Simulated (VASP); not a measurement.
# PIr2 (Fm-3m) in VASP: single point with PBEsol

Aim: the single point of PIr2 with PBEsol.

Everything below comes from runs of VASP 6.6.1. Logs are shortened: lines on timing, memory, paths and dates and some standing lists are left out, and cuts for length are marked.

## Step 1: The cell of the first run

The structure is cubic, space group Fm-3m (No. 225). The conventional cell has a = 5.533 Å, b = 5.533 Å, c = 5.533 Å, α = 90.00°, β = 90.00°, γ = 90.00°. Within 3.2 Å of P (site symmetry m-3m) lie 8 Ir at 2.40 Å. Within 3.2 Å of Ir (site symmetry -43m) lie 4 P at 2.40 Å and 6 Ir at 2.77 Å.

## Step 2: Single point, PBEsol

File INCAR:

```
SYSTEM = PIr2
PREC = Accurate
ENCUT = 520
EDIFF = 1E-6
ISMEAR = 0
SIGMA = 0.05
LREAL = .FALSE.
LASPH = .TRUE.
NELM = 60
ALGO = Normal
ISIF = 2
LWAVE = .FALSE.
LCHARG = .TRUE.
GGA = PS
LELF = .TRUE.
LVHAR = .TRUE.
NBANDS = 18
```

File KPOINTS:

```
Automatic mesh
0
G
  10 10 10
  0 0 0
```

File POSCAR:

```
PIr2
1.0
    0.0000000000      2.7663943588      2.7663943588
    2.7663943588      0.0000000000      2.7663943588
    2.7663943588      2.7663943588      0.0000000000
P Ir
1 2
Direct
    0.0000000000      0.0000000000      0.0000000000
    0.2500000000      0.2500000000      0.2500000000
    0.7500000000      0.7500000000      0.7500000000
```

Potentials or basis: VASP PAW PBE potentials, release 64 (P, Ir).

Run with:

```bash
> cat potpaw_PBE.64/P/POTCAR potpaw_PBE.64/Ir/POTCAR > POTCAR
> mpirun -np 1 vasp_std > vasp.out
```

OUTCAR:

```text
SYSTEM = PIr2
   PREC = Accurate
   ENCUT = 520
   EDIFF = 1E-6
   ISMEAR = 0
   LREAL = .FALSE.
   LASPH = .TRUE.
   NELM = 60
   ISIF = 2
   GGA = PS

 ion  position               nearest neighbor table
   1  0.000  0.000  0.000-   3 2.40   3 2.40   3 2.40   2 2.40   3 2.40   2 2.40   2 2.40   2 2.40

   2  0.250  0.250  0.250-   1 2.40   1 2.40   1 2.40   1 2.40   3 2.77   3 2.77   3 2.77   3 2.77
                             3 2.77   3 2.77
   3  0.750  0.750  0.750-   1 2.40   1 2.40   1 2.40   1 2.40   2 2.77   2 2.77   2 2.77   2 2.77
                             2 2.77   2 2.77

  LATTYP: Found a face centered cubic cell.
 ALAT       =     5.5327887176

  Lattice vectors:

 A1 = (   0.0000000000,   2.7663943588,   2.7663943588)
 A2 = (   2.7663943588,   0.0000000000,   2.7663943588)
 A3 = (   2.7663943588,   2.7663943588,   0.0000000000)

Analysis of symmetry for initial positions (statically):
=====================================================================
 Subroutine PRICEL returns:
 Original cell was already a primitive cell.

 Routine SETGRP: Setting up the symmetry group for a
 face centered cubic supercell.

 Subroutine GETGRP returns: Found 48 space group operations
 (whereof 48 operations were pure point group operations)
 out of a pool of 48 trial point group operations.

The static configuration has the point symmetry O_h .

Analysis of symmetry for dynamics (positions and initial velocities):
=====================================================================
 Subroutine PRICEL returns:
 Original cell was already a primitive cell.

 Routine SETGRP: Setting up the symmetry group for a
 face centered cubic supercell.

 Subroutine GETGRP returns: Found 48 space group operations
 (whereof 48 operations were pure point group operations)
 out of a pool of 48 trial point group operations.

The dynamic configuration has the point symmetry O_h .

 Subroutine INISYM returns: Found 48 space group operations
 (whereof 48 operations are pure point group operations),
 and found     1 'primitive' translations

----------------------------------------------------------------------------------------

                                     Primitive cell

  volume of cell :      42.3421

  direct lattice vectors                    reciprocal lattice vectors
     0.000000000  2.766394359  2.766394359    -0.180740681  0.180740681  0.180740681
     2.766394359  0.000000000  2.766394359     0.180740681 -0.180740681  0.180740681
     2.766394359  2.766394359  0.000000000     0.180740681  0.180740681 -0.180740681

  length of vectors
     3.912272421  3.912272421  3.912272421     0.313052042  0.313052042  0.313052042

  position of ions in fractional coordinates (direct lattice)
     0.000000000  0.000000000  0.000000000
     0.250000000  0.250000000  0.250000000
     0.750000000  0.750000000  0.750000000

  ion indices of the primitive-cell ions
   primitive index   ion index
                 1           1
                 2           2
                 3           3

----------------------------------------------------------------------------------------

 KPOINTS: Automatic mesh

Automatic generation of k-mesh.
 Grid dimensions read from file:
 generate k-points for:   10   10   10

 Generating k-lattice:

  Cartesian coordinates                     Fractional coordinates (reciprocal lattice)
    -0.018074068  0.018074068  0.018074068     0.100000000  0.000000000  0.000000000
     0.018074068 -0.018074068  0.018074068     0.000000000  0.100000000  0.000000000
     0.018074068  0.018074068 -0.018074068     0.000000000  0.000000000  0.100000000

  Length of vectors
     0.031305204  0.031305204  0.031305204

  Shift w.r.t. Gamma in fractional coordinates (k-lattice)
     0.000000000  0.000000000  0.000000000

 Subroutine IBZKPT returns following result:
 ===========================================

 Found     47 irreducible k-points:

 Following reciprocal coordinates:
            Coordinates               Weight
  0.000000  0.000000  0.000000      1.000000
  0.100000  0.000000  0.000000      8.000000
  0.200000  0.000000  0.000000      8.000000
  0.300000  0.000000  0.000000      8.000000
  0.400000  0.000000  0.000000      8.000000
  0.500000  0.000000  0.000000      4.000000
[... 16 lines left out ...]
  0.300000  0.300000  0.000000      6.000000
  0.400000  0.300000  0.000000     24.000000
 [... further k-points ...]
   k-points           NKPTS =     47   k-points in BZ     NKDIM =     47   number of bands    NBANDS=     18
   number of dos      NEDOS =    301   number of ions     NIONS =      3
   total plane-waves  NPLWV =  27000
   dimension x,y,z NGX =    30 NGY =   30 NGZ =   30
   dimension x,y,z NGXF=    60 NGYF=   60 NGZF=   60
   ions per type =               1   2
   NGX,Y,Z   is equivalent  to a cutoff of  12.75, 12.75, 12.75 a.u.
   NGXF,Y,Z  is equivalent  to a cutoff of  25.50, 25.50, 25.50 a.u.
 SYSTEM =  PIr2
   PREC   = accura    normal or accurate (medium, high low for compatibility)
   ISTART =      0    job   : 0-new  1-cont  2-samecut
   ICHARG =      2    charge: 1-file 2-atom 10-const
   ISPIN  =      1    spin polarized calculation?
   LNONCOLLINEAR =      F non collinear calculations
   LSORBIT =      F    spin-orbit coupling
   LASPH  =      T    aspherical Exc in radial PAW
   ENCUT  =  520.0 eV  38.22 Ry    6.18 a.u.   7.27  7.27  7.27*2*pi/ulx,y,z
   NELM   =     60;   NELMIN=  2; NELMDL= -5     # of ELM steps
   EDIFF  = 0.1E-05   stopping-criterion for ELM
   LREAL  =      F    real-space projection
   EDIFFG = 0.1E-04   stopping-criterion for IOM
   NSW    =      0    number of steps for IOM
   IBRION =     -1    ionic relax: 0-MD 1-quasi-New 2-CG
   NFREE  =      0    steps in history (QN), initial steepest desc. (CG)
   ISIF   =      2    stress and relaxation
   ISYM   =      2    0-nonsym 1-usesym 2-fastsym
   POTIM  = 0.5000    time-step for ionic-motion
   TEBEG  =    0.0;   TEEND  =   0.0 temperature during run
   PSTRESS=    0.0 pullay stress
   NELECT =      23.0000    total number of electrons
   NUPDOWN=      -1.0000    fix difference up-down
   EMIN   =  10.00;   EMAX   =-10.00  energy-range for DOS
   EFERMI =   0.00;   METHOD = LEGACY
   ISMEAR =     0;   SIGMA  =   0.05  broadening in eV -4-tet -1-fermi 0-gaus
   EFERMI_NEDOS =   21; number of points for ismear=-14 and -15
   IALGO  =     38    algorithm
   IMIX   =      4    mixing-type and parameters
     AMIX     =   0.40;   BMIX     =  1.00
     AMIX_MAG =   1.60;   BMIX_MAG =  1.00
  volume/ion in A,a.u.               =      14.11        95.25
  Fermi-wavevector in a.u.,A,eV,Ry     =   1.335755  2.524210 24.276065  1.784240
  Thomas-Fermi vector in A             =   2.464434
   LORBIT       =      0    0 simple, 1 ext, 2 COOP (PROOUT), +10 PAW based schemes
   GGA     = PS    functional components
   LHFCALC =     F    Hartree Fock is set to
   AEXX    =    0.0000 exact exchange contribution
   IVDW    =     0    specifies the selected vdW correction
   LEPSILON=     F    determine dielectric tensor
   LRPA    =     F    only Hartree local field effects (RPA)
 non-spin polarized calculation
 Gauss-broadening in eV      SIGMA  =   0.05
  energy-cutoff  :      520.00
  volume of cell :       42.34
 maximum number of plane-waves:      1159
 NGX is ok and might be reduce to    30
   NGX = 15   NGY = 15   NGZ = 15

 number of electron      23.0000001 magnetization

 Free energy of the ion-electron system (eV)
  ---------------------------------------------------
  ext. energy  EPLUGINS =         0.00000000
  ---------------------------------------------------
  free energy    TOTEN  =       -26.70999830 eV

  energy without entropy =      -26.70978128  energy(sigma->0) =      -26.70988979

 E-fermi :   9.8480     XC(G=0): -13.0949

 val. band max:        9.7863722591   @ k =   0.5000   0.5000   0.0000
 cond. band min:       9.9126526939   @ k =   0.4000   0.3000   0.0000
 fundamental gap:      0.1262804348
 Fermi energy:         9.8480312711

 k-point     1 :       0.0000    0.0000    0.0000
  band No.  band energies     occupation
      1      -4.6836      2.00000
      2       2.2191      2.00000
      3       2.2191      2.00000
      4       2.2191      2.00000
      5       3.8630      2.00000
      6       3.8630      2.00000
[... 10 lines left out ...]
     17      14.8237      0.00000
     18      14.8237      0.00000

 k-point     2 :       0.1000    0.0000    0.0000
  band No.  band energies     occupation
      1      -4.5561      2.00000
      2       2.1636      2.00000
      3       2.3046      2.00000
      4       2.3046      2.00000
      5       3.9760      2.00000
      6       3.9760      2.00000
[... 10 lines left out ...]
     17      15.5100      0.00000
     18      15.5100      0.00000

 k-point     3 :       0.2000    0.0000    0.0000
  band No.  band energies     occupation
      1      -4.2017      2.00000
      2       2.0522      2.00000
      3       2.5470      2.00000
      4       2.5470      2.00000
      5       4.3119      2.00000
      6       4.3119      2.00000
[... 10 lines left out ...]
     17      16.6223      0.00000
     18      16.6223      0.00000

 k-point     4 :       0.3000    0.0000    0.0000
  band No.  band energies     occupation
      1      -3.7137      2.00000
      2       1.9821      2.00000
      3       2.8983      2.00000
      4       2.8983      2.00000
      5       4.8562      2.00000
      6       4.8562      2.00000
[... 375 lines left out ...]
      4       3.1808      2.00000
      5       4.6494      2.00000
      6       5.2431      2.00000
[... 10 lines left out ...]
     17      17.1064      0.00000
     18      19.4700      0.00000

 k-point    23 :       0.3000    0.3000    0.0000
  band No.  band energies     occupation
      1      -3.4413      2.00000
      2       1.1379      2.00000
      3       3.6936      2.00000
      4       3.6936      2.00000
      5       4.4105      2.00000
      6       5.0602      2.00000
[... 10 lines left out ...]
     17      18.7373      0.00000
     18      18.7373      0.00000

 k-point    24 :       0.4000    0.3000    0.0000
  band No.  band energies     occupation
      1      -3.1122      2.00000
      2       1.0894      2.00000
      3       3.9116      2.00000
      4       4.0352      2.00000
      5       4.6734      2.00000
      6       5.1710      2.00000
[... 10 lines left out ...]
     17      18.9263      0.00000
     18      19.1438      0.00000

 [... further k-points ...]

------------------------ aborting loop because EDIFF is reached ----------------------------------------

  FORCE on cell =-STRESS in cart. coord.  units (eV):
  Direction    XX          YY          ZZ          XY          YZ          ZX
  --------------------------------------------------------------------------------------
  -------------------------------------------------------------------------------------
  Total        0.3209797      0.3209797      0.3209797     -0.0000000     -0.0000000      0.0000000
  in kB       12.1455147     12.1455147     12.1455147     -0.0000000     -0.0000000      0.0000000
  external PRESSURE =      12.1455147 kB  Pullay stress =       0.0000000 kB

 VOLUME and BASIS-vectors are now :
 -----------------------------------------------------------------------------
  energy-cutoff  :      520.00
  volume of cell :       42.34
      direct lattice vectors                 reciprocal lattice vectors
     0.000000000  2.766394359  2.766394359    -0.180740681  0.180740681  0.180740681
     2.766394359  0.000000000  2.766394359     0.180740681 -0.180740681  0.180740681
     2.766394359  2.766394359  0.000000000     0.180740681  0.180740681 -0.180740681

 POSITION                                       TOTAL-FORCE (eV/Angst)
 -----------------------------------------------------------------------------------
      0.00000      0.00000      0.00000         0.000000     -0.000000      0.000000
      1.38320      1.38320      1.38320        -0.000000     -0.000000     -0.000000
      4.14959      4.14959      4.14959         0.000000      0.000000      0.000000
 -----------------------------------------------------------------------------------
    total drift:                               -0.000000      0.000000      0.000000

  FREE ENERGIE OF THE ION-ELECTRON SYSTEM (eV)
  ---------------------------------------------------
  free  energy   TOTEN  =       -26.7099982960 eV

  energy  without entropy=      -26.7097812752  energy(sigma->0) =      -26.70988979
```

Wall time 55 s (1 thread of AMD EPYC 7R13, shared host); peak memory 0.16 GiB.

Results:

| Property | Result |
| --- | --- |
| Free energy | -26.7100 eV |
| Pressure | 1.2 GPa |

Caveat: the PAW data sets were made with another functional, which shifts forces and pressure a little; spin-orbit coupling is left out, which moves the levels of the heavy elements.
